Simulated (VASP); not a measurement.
# MgAl16N16 (a cell with a defect) in VASP: notebook, part 2 of 2

VASP 6.6.1.

### Step 3. Single point, PBE

File INCAR:

```
SYSTEM = MgAl16N16
ALGO = Normal
EDIFF = 1E-6
ENCUT = 520
GGA = PE
GGA_COMPAT = .False.
ISIF = 2
ISMEAR = 0
LASPH = .True.
LCHARG = .False.
LREAL = Auto
LWAVE = .False.
NBANDS = 87
NELECT = 128.0
NELM = 120
PREC = Accurate
SIGMA = 0.01
```

File KPOINTS:

```
Automatic mesh
0
Gamma
  1 1 1
  0.25 0.25 0.25
```

File POSCAR:

```
MgAl16N16
1.0
    6.2595139415      0.0000000589      0.0000000000
   -3.1297570217      5.4208980593      0.0000000000
    0.0000000000      0.0000000000     10.0348064900
Al N Mg
16 16 1
Direct
    0.3588899046      0.1794595032      0.2330889905
    0.1753079501      0.3501770795      0.5116934634
    0.3325273523      0.1652442624      0.7518589791
    0.1657684804      0.3318112716      0.9987622966
    0.3329418344      0.6660440996      0.2524663089
    0.1740547003      0.8250348231      0.5113092092
    0.3332940395      0.6658371239      0.7586288180
    0.1656923774      0.8333651746      0.9989509653
    0.8199432889      0.1789098902      0.2318207676
    0.6665457850      0.3326319478      0.5016158425
    0.8338004144      0.1653226729      0.7520231031
    0.6657768221      0.3330944307      0.9835270116
    0.8197112670      0.6402138173      0.2329713193
    0.6488696826      0.8236866865      0.5116855698
    0.8338755413      0.6666071500      0.7518829557
    0.6671531577      0.8332336585      0.9987553422
    0.3304232114      0.1667561596      0.4366177928
    0.1631793306      0.3239208823      0.1939934062
    0.3290328067      0.1658276029      0.9408014467
    0.1690003806      0.3335842137      0.6952076267
    0.3316467384      0.6673626519      0.4410396284
    0.1642685921      0.8349854720      0.1934066930
    0.3317226909      0.6671744596      0.9469005038
    0.1688277710      0.8302503424      0.6949830958
    0.8324013363      0.1662935023      0.4363196293
    0.6667800218      0.3321974560      0.1725202254
    0.8328815556      0.1661075069      0.9413510556
    0.6678687215      0.3312212653      0.6904150892
    0.8325681443      0.6687795811      0.4365847093
    0.6749914432      0.8356592278      0.1939966782
    0.8330549348      0.6698945993      0.9408369781
    0.6654874988      0.8300697923      0.6952050054
   -0.0016069801      0.0006249816      0.3505391283
```

Potentials or basis: VASP PAW PBE potentials, release 64 (Al, N, Mg).

The run is started by

```
> cat potpaw_PBE.64/Al/POTCAR potpaw_PBE.64/N/POTCAR potpaw_PBE.64/Mg/POTCAR > POTCAR
> mpirun -np 1 vasp_std > vasp.out
```

OUTCAR:

```text
SYSTEM = MgAl16N16
   EDIFF = 1E-6
   ENCUT = 520
   GGA = PE
   ISIF = 2
   ISMEAR = 0
   LASPH = .True.
   LREAL = Auto
   NELECT = 128.0
   NELM = 120
   PREC = Accurate

 ion  position               nearest neighbor table
   1  0.359  0.179  0.233-  26 1.78  18 1.89  22 1.91  17 2.05  33 2.28  13 2.88   9 2.89  12 3.01
                             4 3.01   8 3.01   5 3.14   5 3.14  10 3.17
   2  0.175  0.350  0.512-  20 1.84  21 1.86  17 1.99  25 2.01  33 2.49  14 2.96   6 2.98   7 3.01
                            11 3.04   3 3.04   5 3.11  10 3.13  10 3.13   6 3.28  14 3.30
   3  0.333  0.165  0.752-  20 1.89  19 1.90  24 1.90  28 1.92  12 2.94   6 3.04   2 3.04   8 3.06
                             4 3.07  10 3.10  15 3.12  11 3.12   7 3.13   7 3.13  11 3.14  15 3.14
   4  0.166  0.332  0.999-  19 1.88  23 1.89  27 1.89  18 1.96   9 3.00   1 3.01   7 3.01  11 3.06
                             3 3.07   8 3.12  16 3.12   5 3.12  12 3.13  12 3.14  16 3.14   8 3.14
   5  0.333  0.666  0.252-  21 1.89  22 1.92  30 1.94  18 1.95   2 3.11  14 3.11   6 3.12   8 3.12
                            16 3.12   4 3.12   1 3.14  13 3.14   9 3.14   9 3.14  13 3.14   1 3.14
   6  0.174  0.825  0.511-  24 1.84  21 1.85  29 2.00  17 2.00  33 2.50   2 2.98  14 2.98   7 3.02
                             3 3.04  15 3.04   5 3.12  10 3.13  10 3.13  14 3.28   2 3.28
   7  0.333  0.666  0.759-  23 1.89  24 1.89  32 1.91  20 1.91  14 3.01   2 3.01  16 3.01   4 3.01
                             8 3.02   6 3.02   3 3.13  15 3.13  11 3.13  11 3.13  15 3.13   3 3.13
   8  0.166  0.833  0.999-  23 1.88  19 1.89  31 1.90  22 1.95  13 3.01   1 3.01   7 3.02  15 3.06
                             3 3.06   4 3.12  16 3.12   5 3.12  12 3.13  12 3.13  16 3.14   4 3.14
   9  0.820  0.179  0.232-  26 1.76  18 1.91  30 1.91  25 2.06  33 2.27   1 2.89  13 2.89  16 3.00
[... 17 lines left out ...]
  19  0.329  0.166  0.941-  12 1.88   4 1.88   8 1.89   3 1.90
  20  0.169  0.334  0.695-   2 1.84   3 1.89  11 1.90   7 1.91
  21  0.332  0.667  0.441-   6 1.85   2 1.86  14 1.86   5 1.89
  22  0.164  0.835  0.193-   1 1.91  13 1.91   5 1.92   8 1.95  33 2.39
  23  0.332  0.667  0.947-   8 1.88   7 1.89   4 1.89  16 1.89
  24  0.169  0.830  0.695-   6 1.84   7 1.89  15 1.90   3 1.90
  25  0.832  0.166  0.436-  10 1.92  33 1.99  14 2.01   2 2.01   9 2.06
  26  0.667  0.332  0.173-   9 1.76   1 1.78  13 1.78  12 1.90
  27  0.833  0.166  0.941-  12 1.86  16 1.89   4 1.89  11 1.90
  28  0.668  0.331  0.690-  10 1.89  11 1.90   3 1.92  15 1.92
  29  0.833  0.669  0.437-  10 1.94  14 1.99  33 2.00   6 2.00  13 2.05
  30  0.675  0.836  0.194-  13 1.89   9 1.91   5 1.94  16 1.96  33 2.35
  31  0.833  0.670  0.941-  12 1.88  16 1.88   8 1.90  15 1.90
  32  0.665  0.830  0.695-  14 1.84  15 1.89  11 1.90   7 1.91
  33  0.998  0.001  0.351-  25 1.99  29 2.00  17 2.00   9 2.27   1 2.28  13 2.28  18 2.35  30 2.35
                            22 2.39  14 2.49   2 2.49   6 2.50

  LATTYP: Found a hexagonal cell.
 ALAT       =     6.2595139415
 C/A-ratio  =     1.6031287068

  Lattice vectors:

 A1 = (   6.2595139415,   0.0000000589,   0.0000000000)
 A2 = (  -3.1297570217,   5.4208980593,   0.0000000000)
 A3 = (   0.0000000000,   0.0000000000,  10.0348064900)

Analysis of symmetry for initial positions (statically):
=====================================================================
 Subroutine PRICEL returns:
 Original cell was already a primitive cell.

 Routine SETGRP: Setting up the symmetry group for a
 hexagonal supercell.

 Subroutine GETGRP returns: Found  1 space group operations
 (whereof  1 operations were pure point group operations)
 out of a pool of 24 trial point group operations.

The static configuration has the point symmetry C_1 .
[... 139 lines left out ...]
   number of dos      NEDOS =    301   number of ions     NIONS =     33
   total plane-waves  NPLWV = 184320
   dimension x,y,z NGX =    48 NGY =   48 NGZ =   80
   dimension x,y,z NGXF=    96 NGYF=   96 NGZF=  160
   ions per type =              16  16   1
   NGX,Y,Z   is equivalent  to a cutoff of  12.75, 12.75, 13.25 a.u.
   NGXF,Y,Z  is equivalent  to a cutoff of  25.50, 25.50, 26.51 a.u.
 SYSTEM =  MgAl16N16
   PREC   = accura    normal or accurate (medium, high low for compatibility)
   ISTART =      0    job   : 0-new  1-cont  2-samecut
   ICHARG =      2    charge: 1-file 2-atom 10-const
   ISPIN  =      1    spin polarized calculation?
   LNONCOLLINEAR =      F non collinear calculations
   LSORBIT =      F    spin-orbit coupling
   LASPH  =      T    aspherical Exc in radial PAW
   ENCUT  =  520.0 eV  38.22 Ry    6.18 a.u.  11.64 11.64 18.66*2*pi/ulx,y,z
   NELM   =    120;   NELMIN=  2; NELMDL= -5     # of ELM steps
   EDIFF  = 0.1E-05   stopping-criterion for ELM
   LREAL  =      T    real-space projection
   EDIFFG = 0.1E-04   stopping-criterion for IOM
   NSW    =      0    number of steps for IOM
   IBRION =     -1    ionic relax: 0-MD 1-quasi-New 2-CG
   NFREE  =      0    steps in history (QN), initial steepest desc. (CG)
   ISIF   =      2    stress and relaxation
   ISYM   =      2    0-nonsym 1-usesym 2-fastsym
   POTIM  = 0.5000    time-step for ionic-motion
   TEBEG  =    0.0;   TEEND  =   0.0 temperature during run
   PSTRESS=    0.0 pullay stress
   NELECT =     128.0000    total number of electrons
   NUPDOWN=      -1.0000    fix difference up-down
   EMIN   =  10.00;   EMAX   =-10.00  energy-range for DOS
   EFERMI =   0.00;   METHOD = LEGACY
   ISMEAR =     0;   SIGMA  =   0.01  broadening in eV -4-tet -1-fermi 0-gaus
   EFERMI_NEDOS =   21; number of points for ismear=-14 and -15
   IALGO  =     38    algorithm
   IMIX   =      4    mixing-type and parameters
     AMIX     =   0.40;   BMIX     =  1.00
     AMIX_MAG =   1.60;   BMIX_MAG =  1.00
  volume/ion in A,a.u.               =      10.32        69.63
  Fermi-wavevector in a.u.,A,eV,Ry     =   1.181511  2.232733 18.993310  1.395969
  Thomas-Fermi vector in A             =   2.317783
   LORBIT       =      0    0 simple, 1 ext, 2 COOP (PROOUT), +10 PAW based schemes
   GGA     = PE    functional components
   LHFCALC =     F    Hartree Fock is set to
   AEXX    =    0.0000 exact exchange contribution
   IVDW    =     0    specifies the selected vdW correction
   LEPSILON=     F    determine dielectric tensor
   LRPA    =     F    only Hartree local field effects (RPA)
 non-spin polarized calculation
 Gauss-broadening in eV      SIGMA  =   0.01
  energy-cutoff  :      520.00
  volume of cell :      340.50
 maximum number of plane-waves:      9148
 NGX is ok and might be reduce to    48
   NGX = 23   NGY = 23   NGZ = 37

 number of electron     127.9999997 magnetization

 Free energy of the ion-electron system (eV)
  ---------------------------------------------------
  ext. energy  EPLUGINS =         0.00000000
  ---------------------------------------------------
  free energy    TOTEN  =      -255.15111319 eV

  energy without entropy =     -255.15111319  energy(sigma->0) =     -255.15111319

 E-fermi :   5.9084     XC(G=0): -10.9128

 val. band max:        5.8603040412   @ k =  -0.2500  -0.2500   0.2500
 cond. band min:      11.4403060827   @ k =   0.2500   0.5000   0.2500
 fundamental gap:      5.5800020416
 Fermi energy:         5.9084169594

 k-point     1 :       0.2500    0.2500    0.2500
  band No.  band energies     occupation
      1      -8.6316      2.00000
      2      -8.1328      2.00000
      3      -7.8579      2.00000
      4      -7.7425      2.00000
      5      -7.3834      2.00000
      6      -7.3081      2.00000
[... 463 lines left out ...]
     75      13.2085      0.00000
     76      13.2811      0.00000
 [bands above 76 left out]

------------------------ aborting loop because EDIFF is reached ----------------------------------------

  FORCE on cell =-STRESS in cart. coord.  units (eV):
  Direction    XX          YY          ZZ          XY          YZ          ZX
  --------------------------------------------------------------------------------------
  -------------------------------------------------------------------------------------
  Total       -8.6227237    -10.7442959     -5.9572033     -1.8414450     -0.0828607      0.1192801
  in kB      -40.5727267    -50.5554156    -28.0305842     -8.6645993     -0.3898865      0.5612516
  external PRESSURE =     -39.7195755 kB  Pullay stress =       0.0000000 kB

 VOLUME and BASIS-vectors are now :
 -----------------------------------------------------------------------------
  energy-cutoff  :      520.00
  volume of cell :      340.50
      direct lattice vectors                 reciprocal lattice vectors
     6.259513941  0.000000059  0.000000000     0.159756812  0.092235641  0.000000000
    -3.129757022  5.420898059  0.000000000    -0.000000002  0.184471278  0.000000000
     0.000000000  0.000000000 10.034806490     0.000000000  0.000000000  0.099653142

 POSITION                                       TOTAL-FORCE (eV/Angst)
 -----------------------------------------------------------------------------------
      1.68481      0.97283      2.33900         0.155693     -0.119871     -0.026799
      0.00137      1.89827      5.13474        -0.101275      0.017906     -0.011505
      1.56429      0.89577      7.54476         0.109983     -0.070538     -0.001210
     -0.00086      1.79872     10.02239        -0.130370      0.070234      0.005266
     -0.00050      3.61056      2.53345         0.089473     -0.053147      0.005033
     -1.49266      4.47243      5.13089        -0.058121      0.038607      0.040034
[... 25 lines left out ...]
      1.56771      4.49972      6.97625        -0.167738      0.109655     -0.012668
      6.24750      0.00339      3.51759         0.055906     -0.027754      0.002488
 -----------------------------------------------------------------------------------
    total drift:                                0.000143     -0.000170     -0.009982

  FREE ENERGIE OF THE ION-ELECTRON SYSTEM (eV)
  ---------------------------------------------------
  free  energy   TOTEN  =      -255.1511131926 eV

  energy  without entropy=     -255.1511131926  energy(sigma->0) =     -255.15111319
```

Wall time 10 min (1 thread of Intel Xeon 8259CL, shared host); peak memory 0.49 GiB.

Results:

```yaml
Free_energy: -255.1511 eV
Largest_force: 0.262 eV/Å
```

Forces in eV/Å, atoms in the order of the input:
```
Al   0.156 -0.120 -0.027
Al  -0.101  0.018 -0.012
Al   0.110 -0.071 -0.001
Al  -0.130  0.070  0.005
Al   0.089 -0.053  0.005
Al  -0.058  0.039  0.040
Al   0.107 -0.067  0.001
Al  -0.129  0.067 -0.023
Al   0.070 -0.036  0.031
Al  -0.085  0.047  0.000
Al   0.113 -0.069  0.011
Al  -0.132  0.081 -0.005
Al   0.187 -0.077 -0.026
Al  -0.068  0.075 -0.009
Al   0.112 -0.066  0.003
Al  -0.128  0.073  0.005
N    0.123 -0.045  0.004
N   -0.147  0.120 -0.039
N    0.188 -0.092  0.022
N   -0.178  0.093 -0.013
N    0.161 -0.093 -0.004
N   -0.220  0.119  0.077
N    0.190 -0.104  0.006
N   -0.163  0.096  0.001
N    0.126 -0.058 -0.001
N   -0.206  0.124 -0.002
N    0.195 -0.114 -0.025
N   -0.165  0.098 -0.002
N    0.090 -0.100  0.009
N   -0.178  0.077 -0.043
N    0.184 -0.113  0.022
N   -0.168  0.110 -0.013
Mg   0.056 -0.028  0.002
```

Caveat: the k points lie up to 1.16 Å⁻¹ apart; the cell carries a net charge on a neutralising background, which shifts energy and pressure; the cell is charged against a uniform background, so pressure and absolute levels hang on convention.
